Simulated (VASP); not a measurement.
# SrC2 (I4/mmm) in VASP: notebook

SrC2 is run at these levels: PBEsol; tasks: single point.

All numbers are computed with VASP 6.6.1; they aren't measurements. Logs are shortened: lines on timing, memory, paths and dates and some standing lists are left out, and cuts for length are marked.

## 1. The cell of the first run

The structure is tetragonal, space group I4/mmm (No. 139). The conventional cell has a = 4.050 Å, b = 4.050 Å, c = 6.744 Å, α = 90.00°, β = 90.00°, γ = 90.00°. Sr (site symmetry 4/mmm) has 10 C at 2.74 to 2.93 Å within 3.6 Å. C (site symmetry 4mm) has 1 C at 1.26 Å within 1.7 Å.

## 2. Single point, PBEsol

INCAR

```
SYSTEM = SrC2
ALGO = Normal
EDIFF = 1E-6
ENCUT = 1300
GGA = PS
GGA_COMPAT = .False.
ISIF = 2
ISMEAR = 0
LASPH = .True.
LCHARG = .False.
LREAL = .False.
LWAVE = .False.
NBANDS = 16
NELM = 120
PREC = Accurate
SIGMA = 0.01
```

KPOINTS

```
k-points
0
Gamma
  6 6 6
  0 0 0
```

POSCAR

```
SrC2
1.0
   -2.0251519305      2.0251519305      3.3721995076
    2.0251519305     -2.0251519305      3.3721995076
    2.0251519305      2.0251519305     -3.3721995076
Sr C
1 2
Direct
    0.0000000000      0.0000000000      0.0000000000
    0.4065844145      0.4065844145      0.0000000000
    0.5934155855      0.5934155855      0.0000000000
```

Potentials or basis: VASP PAW PBE potentials, release 64 (Sr_sv, C_h).

Run with:

```
cat potpaw_PBE.64/Sr_sv/POTCAR potpaw_PBE.64/C_h/POTCAR > POTCAR
mpirun -np 1 vasp_std > vasp.out
```

OUTCAR:

```text
SYSTEM = SrC2
   EDIFF = 1E-6
   ENCUT = 1300
   GGA = PS
   ISIF = 2
   ISMEAR = 0
   LASPH = .True.
   LREAL = .False.
   NELM = 120
   PREC = Accurate

 ion  position               nearest neighbor table
   1  0.000  0.000  0.000-   2 2.74   3 2.74   3 2.93   2 2.93   3 2.93   3 2.93   3 2.93   2 2.93
                             2 2.93   2 2.93
   2  0.407  0.407  0.000-   3 1.26   1 2.74   1 2.93   1 2.93   1 2.93   1 2.93
   3  0.593  0.593  0.000-   2 1.26   1 2.74   1 2.93   1 2.93   1 2.93   1 2.93

  LATTYP: Found a body centered tetragonal cell.
 ALAT       =     4.0503038610
 C/A-ratio  =     1.6651587749

  Lattice vectors:

 A1 = (  -2.0251519305,   2.0251519305,   3.3721995076)
 A2 = (   2.0251519305,  -2.0251519305,   3.3721995076)
 A3 = (   2.0251519305,   2.0251519305,  -3.3721995076)

Analysis of symmetry for initial positions (statically):
=====================================================================
 Subroutine PRICEL returns:
 Original cell was already a primitive cell.

 Routine SETGRP: Setting up the symmetry group for a
 body centered tetragonal supercell.

 Subroutine GETGRP returns: Found 16 space group operations
 (whereof 16 operations were pure point group operations)
 out of a pool of 16 trial point group operations.

The static configuration has the point symmetry D_4h.

Analysis of symmetry for dynamics (positions and initial velocities):
=====================================================================
 Subroutine PRICEL returns:
 Original cell was already a primitive cell.

 Routine SETGRP: Setting up the symmetry group for a
 body centered tetragonal supercell.

 Subroutine GETGRP returns: Found 16 space group operations
 (whereof 16 operations were pure point group operations)
 out of a pool of 16 trial point group operations.

The dynamic configuration has the point symmetry D_4h.

 Subroutine INISYM returns: Found 16 space group operations
 (whereof 16 operations are pure point group operations),
 and found     1 'primitive' translations

----------------------------------------------------------------------------------------

                                     Primitive cell

  volume of cell :      55.3208

  direct lattice vectors                    reciprocal lattice vectors
    -2.025151930  2.025151930  3.372199508     0.000000000  0.246895056  0.148271180
     2.025151930 -2.025151930  3.372199508     0.246895056  0.000000000  0.148271180
     2.025151930  2.025151930 -3.372199508     0.246895056  0.246895056  0.000000000

  length of vectors
     4.424275105  4.424275105  4.424275105     0.287995680  0.287995680  0.349162337

  position of ions in fractional coordinates (direct lattice)
     0.000000000  0.000000000  0.000000000
     0.406584415  0.406584415  0.000000000
     0.593415585  0.593415585  0.000000000

  ion indices of the primitive-cell ions
   primitive index   ion index
                 1           1
                 2           2
                 3           3

----------------------------------------------------------------------------------------

 KPOINTS: k-points

Automatic generation of k-mesh.
 Grid dimensions read from file:
 generate k-points for:    6    6    6

 Generating k-lattice:

  Cartesian coordinates                     Fractional coordinates (reciprocal lattice)
     0.000000000  0.041149176  0.024711863     0.166666667  0.000000000  0.000000000
     0.041149176  0.000000000  0.024711863     0.000000000  0.166666667  0.000000000
     0.041149176  0.041149176  0.000000000     0.000000000  0.000000000  0.166666667

  Length of vectors
     0.047999280  0.047999280  0.058193723

  Shift w.r.t. Gamma in fractional coordinates (k-lattice)
     0.000000000  0.000000000  0.000000000

 Subroutine IBZKPT returns following result:
 ===========================================

 Found     30 irreducible k-points:

 Following reciprocal coordinates:
            Coordinates               Weight
  0.000000  0.000000  0.000000      1.000000
  0.166667  0.000000  0.000000      8.000000
  0.333333  0.000000  0.000000      8.000000
  0.500000 -0.000000  0.000000      4.000000
  0.166667  0.166667  0.000000      8.000000
  0.333333  0.166667  0.000000     16.000000
[... 16 lines left out ...]
 -0.333333 -0.333333  0.166667      8.000000
 -0.166667 -0.333333  0.166667      8.000000
 [... further k-points ...]
   k-points           NKPTS =     30   k-points in BZ     NKDIM =     30   number of bands    NBANDS=     16
   number of dos      NEDOS =    301   number of ions     NIONS =      3
   total plane-waves  NPLWV = 157464
   dimension x,y,z NGX =    54 NGY =   54 NGZ =   54
   dimension x,y,z NGXF=   108 NGYF=  108 NGZF=  108
   ions per type =               1   2
   NGX,Y,Z   is equivalent  to a cutoff of  20.29, 20.29, 20.29 a.u.
   NGXF,Y,Z  is equivalent  to a cutoff of  40.58, 40.58, 40.58 a.u.
 SYSTEM =  SrC2
   PREC   = accura    normal or accurate (medium, high low for compatibility)
   ISTART =      0    job   : 0-new  1-cont  2-samecut
   ICHARG =      2    charge: 1-file 2-atom 10-const
   ISPIN  =      1    spin polarized calculation?
   LNONCOLLINEAR =      F non collinear calculations
   LSORBIT =      F    spin-orbit coupling
   LASPH  =      T    aspherical Exc in radial PAW
   ENCUT  = 1300.0 eV  95.55 Ry    9.77 a.u.  13.01 13.01 13.01*2*pi/ulx,y,z
   NELM   =    120;   NELMIN=  2; NELMDL= -5     # of ELM steps
   EDIFF  = 0.1E-05   stopping-criterion for ELM
   LREAL  =      F    real-space projection
   EDIFFG = 0.1E-04   stopping-criterion for IOM
   NSW    =      0    number of steps for IOM
   IBRION =     -1    ionic relax: 0-MD 1-quasi-New 2-CG
   NFREE  =      0    steps in history (QN), initial steepest desc. (CG)
   ISIF   =      2    stress and relaxation
   ISYM   =      2    0-nonsym 1-usesym 2-fastsym
   POTIM  = 0.5000    time-step for ionic-motion
   TEBEG  =    0.0;   TEEND  =   0.0 temperature during run
   PSTRESS=    0.0 pullay stress
   NELECT =      18.0000    total number of electrons
   NUPDOWN=      -1.0000    fix difference up-down
   EMIN   =  10.00;   EMAX   =-10.00  energy-range for DOS
   EFERMI =   0.00;   METHOD = LEGACY
   ISMEAR =     0;   SIGMA  =   0.01  broadening in eV -4-tet -1-fermi 0-gaus
   EFERMI_NEDOS =   21; number of points for ismear=-14 and -15
   IALGO  =     38    algorithm
   IMIX   =      4    mixing-type and parameters
     AMIX     =   0.40;   BMIX     =  1.00
     AMIX_MAG =   1.60;   BMIX_MAG =  1.00
  volume/ion in A,a.u.               =      18.44       124.44
  Fermi-wavevector in a.u.,A,eV,Ry     =   1.125994  2.127821 17.250324  1.267863
  Thomas-Fermi vector in A             =   2.262674
   LORBIT       =      0    0 simple, 1 ext, 2 COOP (PROOUT), +10 PAW based schemes
   GGA     = PS    functional components
   LHFCALC =     F    Hartree Fock is set to
   AEXX    =    0.0000 exact exchange contribution
   IVDW    =     0    specifies the selected vdW correction
   LEPSILON=     F    determine dielectric tensor
   LRPA    =     F    only Hartree local field effects (RPA)
 non-spin polarized calculation
 Gauss-broadening in eV      SIGMA  =   0.01
  energy-cutoff  :     1300.00
  volume of cell :       55.32
 maximum number of plane-waves:      5916
 NGX is ok and might be reduce to    54
   NGX = 25   NGY = 25   NGZ = 25

 number of electron      18.0000000 magnetization

 Free energy of the ion-electron system (eV)
  ---------------------------------------------------
  ext. energy  EPLUGINS =         0.00000000
  ---------------------------------------------------
  free energy    TOTEN  =       -20.85763902 eV

  energy without entropy =      -20.85763902  energy(sigma->0) =      -20.85763902

 E-fermi :   1.0728     XC(G=0):  -9.3256

 val. band max:        0.9940933251   @ k =  -0.3333  -0.3333   0.3333
 cond. band min:       2.4311802379   @ k =   0.5000   0.5000   0.0000
 fundamental gap:      1.4370869129
 Fermi energy:         1.0727823117

 k-point     1 :       0.0000    0.0000    0.0000
  band No.  band energies     occupation
      1     -32.0070      2.00000
      2     -14.0192      2.00000
      3     -14.0192      2.00000
      4     -13.9120      2.00000
      5     -11.4228      2.00000
      6      -1.3223      2.00000
[... 8 lines left out ...]
     15      10.7733      0.00000
     16      10.9817      0.00000

 k-point     2 :       0.1667    0.0000    0.0000
  band No.  band energies     occupation
      1     -32.0021      2.00000
      2     -14.1556      2.00000
      3     -14.0161      2.00000
      4     -13.9335      2.00000
      5     -11.2469      2.00000
      6      -2.0303      2.00000
[... 8 lines left out ...]
     15      10.4806      0.00000
     16      10.7304      0.00000

 k-point     3 :       0.3333    0.0000    0.0000
  band No.  band energies     occupation
      1     -31.9923      2.00000
      2     -14.3994      2.00000
      3     -14.0098      2.00000
      4     -13.9646      2.00000
      5     -10.9325      2.00000
      6      -2.6162      2.00000
[... 8 lines left out ...]
     15       9.5212      0.00000
     16       9.9029      0.00000

 k-point     4 :       0.5000   -0.0000    0.0000
  band No.  band energies     occupation
      1     -31.9874      2.00000
      2     -14.5078      2.00000
      3     -14.0067      2.00000
      4     -13.9791      2.00000
      5     -10.7878      2.00000
      6      -2.8472      2.00000
[... 8 lines left out ...]
     15       9.7693      0.00000
     16       9.8723      0.00000
[... 324 lines left out ...]
 k-point    22 :      -0.1667    0.5000    0.1667
  band No.  band energies     occupation
      1     -31.9885      2.00000
      2     -14.4119      2.00000
      3     -14.0248      2.00000
      4     -14.0241      2.00000
      5     -10.8993      2.00000
      6      -2.7650      2.00000
[... 8 lines left out ...]
     15       9.1446      0.00000
     16       9.9922      0.00000

 k-point    23 :      -0.3333   -0.3333    0.1667
  band No.  band energies     occupation
      1     -31.9906      2.00000
      2     -14.2325      2.00000
      3     -14.1127      2.00000
      4     -14.0381      2.00000
      5     -11.0663      2.00000
      6      -2.7576      2.00000
[... 8 lines left out ...]
     15       9.5571      0.00000
     16       9.9950      0.00000

 k-point    24 :      -0.1667   -0.3333    0.1667
  band No.  band energies     occupation
      1     -31.9964      2.00000
      2     -14.2057      2.00000
      3     -14.0374      2.00000
      4     -14.0085      2.00000
      5     -11.1558      2.00000
      6      -2.7560      2.00000
[... 8 lines left out ...]
     15       9.4305      0.00000
     16       9.9195      0.00000

 [... further k-points ...]
[... 5 lines left out ...]
  --------------------------------------------------------------------------------------
  -------------------------------------------------------------------------------------
  Total        0.0496389      0.0496389      0.1213990      0.0000000      0.0000000      0.0000000
  in kB        1.4376211      1.4376211      3.5159065      0.0000000      0.0000000      0.0000000
  external PRESSURE =       2.1303829 kB  Pullay stress =       0.0000000 kB

 VOLUME and BASIS-vectors are now :
 -----------------------------------------------------------------------------
  energy-cutoff  :     1300.00
  volume of cell :       55.32
      direct lattice vectors                 reciprocal lattice vectors
    -2.025151930  2.025151930  3.372199508     0.000000000  0.246895056  0.148271180
     2.025151930 -2.025151930  3.372199508     0.246895056  0.000000000  0.148271180
     2.025151930  2.025151930 -3.372199508     0.246895056  0.246895056  0.000000000

 POSITION                                       TOTAL-FORCE (eV/Angst)
 -----------------------------------------------------------------------------------
      0.00000      0.00000      0.00000         0.000000      0.000000      0.000000
      0.00000      0.00000      2.74217        -0.000000     -0.000000     -0.028664
      0.00000      0.00000      4.00223         0.000000      0.000000      0.028664
 -----------------------------------------------------------------------------------
    total drift:                               -0.000000     -0.000000      0.000000

  FREE ENERGIE OF THE ION-ELECTRON SYSTEM (eV)
  ---------------------------------------------------
  free  energy   TOTEN  =       -20.8576390223 eV

  energy  without entropy=      -20.8576390223  energy(sigma->0) =      -20.85763902
```

Run time: 76 s. Hardware: 1 thread of Intel Xeon 6975P-C (Granite Rapids), shared host; peak memory 0.44 GiB.

What came out:

```
Free energy            : -20.8576 eV
Pressure               : 0.2 GPa
Largest force          : 0.029 eV/Å
Band gap on the k mesh : 1.44 eV (least direct gap 2.26 eV)
```

Forces on the atoms (eV/Å):
```
Sr   0.000  0.000  0.000
C    0.000  0.000 -0.029
C    0.000  0.000  0.029
```

Stress tensor (GPa, compression positive):
```
0.14 0.00 0.00
0.00 0.14 0.00
0.00 0.00 0.35
```

Levels at points of the mesh, in eV from the valence-band top:
```tsv
k point	band 6	band 7	band 8	band 9	band 10	band 11	band 12	band 13
(0.00, 0.00, 0.00)	-2.32	-2.25	-0.84	-0.84	3.41	3.41	4.52	5.44
(0.50, 0.00, 0.00)	-3.84	-2.21	-1.71	-0.33	4.79	5.88	6.52	7.14
(0.50, 0.50, 0.00)	-2.78	-1.92	-1.17	-0.82	1.44	5.99	7.53	8.77
(0.50, 0.50, 0.50)	-3.70	-1.22	-1.22	-0.01	3.25	6.11	6.88	6.88
```

Caveat: the PAW data sets were made with another functional, which shifts forces and pressure a little. A k mesh can miss the band edges.

## 3. Single point, PBEsol

This run uses another cell than the first one, of 16.37 Å³/atom.

INCAR

```
PREC = Accurate
ENCUT = 1300
EDIFF = 1E-6
ISMEAR = 0
SIGMA = 0.01
LREAL = False
LASPH = True
NELM = 120
ALGO = Normal
ISIF = 2
LWAVE = False
LCHARG = False
GGA = PS
NBANDS = 16
GGA_COMPAT = False
```

KPOINTS

```
regular mesh
0
Gamma
  6 6 6
```

POSCAR

```
SrC2
1.0
   -1.9333150137      1.9333150137      3.2849304090
    1.9333150137     -1.9333150137      3.2849304090
    1.9333150137      1.9333150137     -3.2849304090
Sr C
1 2
Direct
    0.0000000000      0.0000000000      0.0000000000
    0.4045223524      0.4045223524      0.0000000000
    0.5954776476      0.5954776476      0.0000000000
```

Potentials or basis: VASP PAW PBE potentials, release 64 (Sr_sv, C_h).

Run with:

```
cat potpaw_PBE.64/Sr_sv/POTCAR potpaw_PBE.64/C_h/POTCAR > POTCAR
mpirun -np 1 vasp_std > vasp.out
```

OUTCAR:

```text
PREC = Accurate
   ENCUT = 1300
   EDIFF = 1E-6
   ISMEAR = 0
   LREAL = False
   LASPH = True
   NELM = 120
   ISIF = 2
   GGA = PS

 ion  position               nearest neighbor table
   1  0.000  0.000  0.000-   2 2.66   3 2.66   3 2.81   2 2.81   3 2.81   3 2.81   3 2.81   2 2.81
                             2 2.81   2 2.81
   2  0.405  0.405  0.000-   3 1.25   1 2.66   1 2.81   1 2.81   1 2.81   1 2.81
   3  0.595  0.595  0.000-   2 1.25   1 2.66   1 2.81   1 2.81   1 2.81   1 2.81

  LATTYP: Found a body centered tetragonal cell.
 ALAT       =     3.8666300274
 C/A-ratio  =     1.6991180360

[... 642 lines left out ...]
     15      10.7295      0.00000
     16      11.2109      0.00000

 [... further k-points ...]
[... 5 lines left out ...]
  --------------------------------------------------------------------------------------
  -------------------------------------------------------------------------------------
  Total        2.5385479      2.5385479      2.5923481      0.0000000      0.0000000      0.0000000
  in kB       82.8141486     82.8141486     84.5692531      0.0000000      0.0000000      0.0000000
  external PRESSURE =      83.3991834 kB  Pullay stress =       0.0000000 kB

 VOLUME and BASIS-vectors are now :
 -----------------------------------------------------------------------------
  energy-cutoff  :     1300.00
  volume of cell :       49.11
      direct lattice vectors                 reciprocal lattice vectors
    -1.933315014  1.933315014  3.284930409     0.000000000  0.258623140  0.152210226
     1.933315014 -1.933315014  3.284930409     0.258623140  0.000000000  0.152210226
     1.933315014  1.933315014 -3.284930409     0.258623140  0.258623140  0.000000000

 POSITION                                       TOTAL-FORCE (eV/Angst)
 -----------------------------------------------------------------------------------
      0.00000      0.00000      0.00000         0.000000      0.000000      0.000000
      0.00000      0.00000      2.65766        -0.000000     -0.000000     -0.029406
      0.00000      0.00000      3.91221         0.000000      0.000000      0.029406
 -----------------------------------------------------------------------------------
    total drift:                               -0.000000      0.000000     -0.000000

  FREE ENERGIE OF THE ION-ELECTRON SYSTEM (eV)
  ---------------------------------------------------
  free  energy   TOTEN  =       -20.7077938881 eV

  energy  without entropy=      -20.7077938881  energy(sigma->0) =      -20.70779389
```

stdout:

```text
POSCAR found type information on POSCAR SrC
 POSCAR found :  2 types and       3 ions
 scaLAPACK will be used
 -----------------------------------------------------------------------------
|                                                                             |
|                                                                             |
|     You enforced a specific xc type in the INCAR file but a different       |
|     I HOPE YOU KNOW WHAT YOU ARE DOING!                                     |
|                                                                             |
 -----------------------------------------------------------------------------

 LDA part: xc-table for (Slater+PW92), standard interpolation
 POSCAR, INCAR and KPOINTS ok, starting setup
 FFT: planning ... GRIDC
 FFT: planning ... GRID_SOFT
 FFT: planning ... GRID
 WAVECAR not read
 entering main loop
```

Run time: 63 s. Hardware: 1 thread of Intel Xeon 6975P-C (Granite Rapids), shared host; peak memory 0.38 GiB.

Results:

| Quantity | Value |
| --- | --- |
| Free energy | -20.7078 eV |
| Pressure | 8.3 GPa |
| Largest force | 0.029 eV/Å |
| Band gap on the k mesh | 0.95 eV (least direct gap 1.94 eV) |

Forces on the atoms (eV/Å):
```
Sr   0.000  0.000  0.000
C    0.000  0.000 -0.029
C    0.000  0.000  0.029
```

Caveat: the cell stands under pressure; the PAW data sets were made with another functional, which shifts forces and pressure a little. A hybrid or GW would open this gap; PBEsol tends to underestimate it.

## 4. Single point, PBEsol

This run uses another cell than the first one, of 17.78 Å³/atom.

INCAR

```
  PREC = Accurate
  ENCUT = 1300
  EDIFF = 1E-6
  ISMEAR = 0
  SIGMA = 0.01
  LREAL = False
  LASPH = True
  NELM = 120
  ALGO = Normal
  ISIF = 2
  LWAVE = False
  LCHARG = False
  GGA = PS
  NBANDS = 16
  GGA_COMPAT = False
```

KPOINTS

```
Automatic mesh
0
Gamma
  6 6 6
```

POSCAR

```
SrC2
1.0
   -1.9959707677      1.9959707677      3.3470485642
    1.9959707677     -1.9959707677      3.3470485642
    1.9959707677      1.9959707677     -3.3470485642
Sr C
1 2
Direct
    0.0000000000      0.0000000000      0.0000000000
    0.4060065820      0.4060065820      0.0000000000
    0.5939934180      0.5939934180      0.0000000000
```

Run with:

```
cat potpaw_PBE.64/Sr_sv/POTCAR potpaw_PBE.64/C_h/POTCAR > POTCAR
mpirun -np 1 vasp_std > vasp.out
```

Wall time 79 s (1 thread of Intel Xeon 6975P-C (Granite Rapids), shared host); peak memory 0.44 GiB.

The run converged. Its results:

```
Free energy            : -20.8425 eV
Pressure               : 2.3 GPa
Largest force          : 0.036 eV/Å
Band gap on the k mesh : 1.30 eV (least direct gap 2.17 eV)
```

Forces on the atoms (eV/Å):
```
Sr   0.000  0.000  0.000
C    0.000  0.000 -0.036
C    0.000  0.000  0.036
```

Stress tensor (GPa, compression positive):
```
2.23 0.00 0.00
0.00 2.23 0.00
0.00 0.00 2.40
```

Levels at points of the mesh, in eV from the valence-band top:
| k point | band 5 | band 6 | band 7 | band 8 | band 9 | band 10 | band 11 | band 12 | band 13 | band 14 |
| --- | --- | --- | --- | --- | --- | --- | --- | --- | --- | --- |
| (0.00, 0.00, 0.00) | -12.52 | -2.35 | -2.33 | -0.86 | -0.86 | 3.35 | 3.35 | 4.49 | 5.60 | 6.91 |
| (0.50, 0.00, 0.00) | -11.77 | -3.95 | -2.31 | -1.81 | -0.35 | 4.78 | 5.87 | 6.65 | 7.27 | 7.47 |
| (0.50, 0.50, 0.00) | -12.33 | -2.80 | -1.95 | -1.19 | -0.87 | 1.30 | 5.93 | 7.72 | 9.05 | 9.21 |
| (0.50, 0.50, 0.50) | -12.35 | -3.75 | -1.25 | -1.25 | -0.01 | 3.19 | 6.34 | 6.88 | 6.88 | 7.58 |

Caveat: the PAW data sets were made with another functional, which shifts forces and pressure a little.

(Continued in part 2 of 2.)
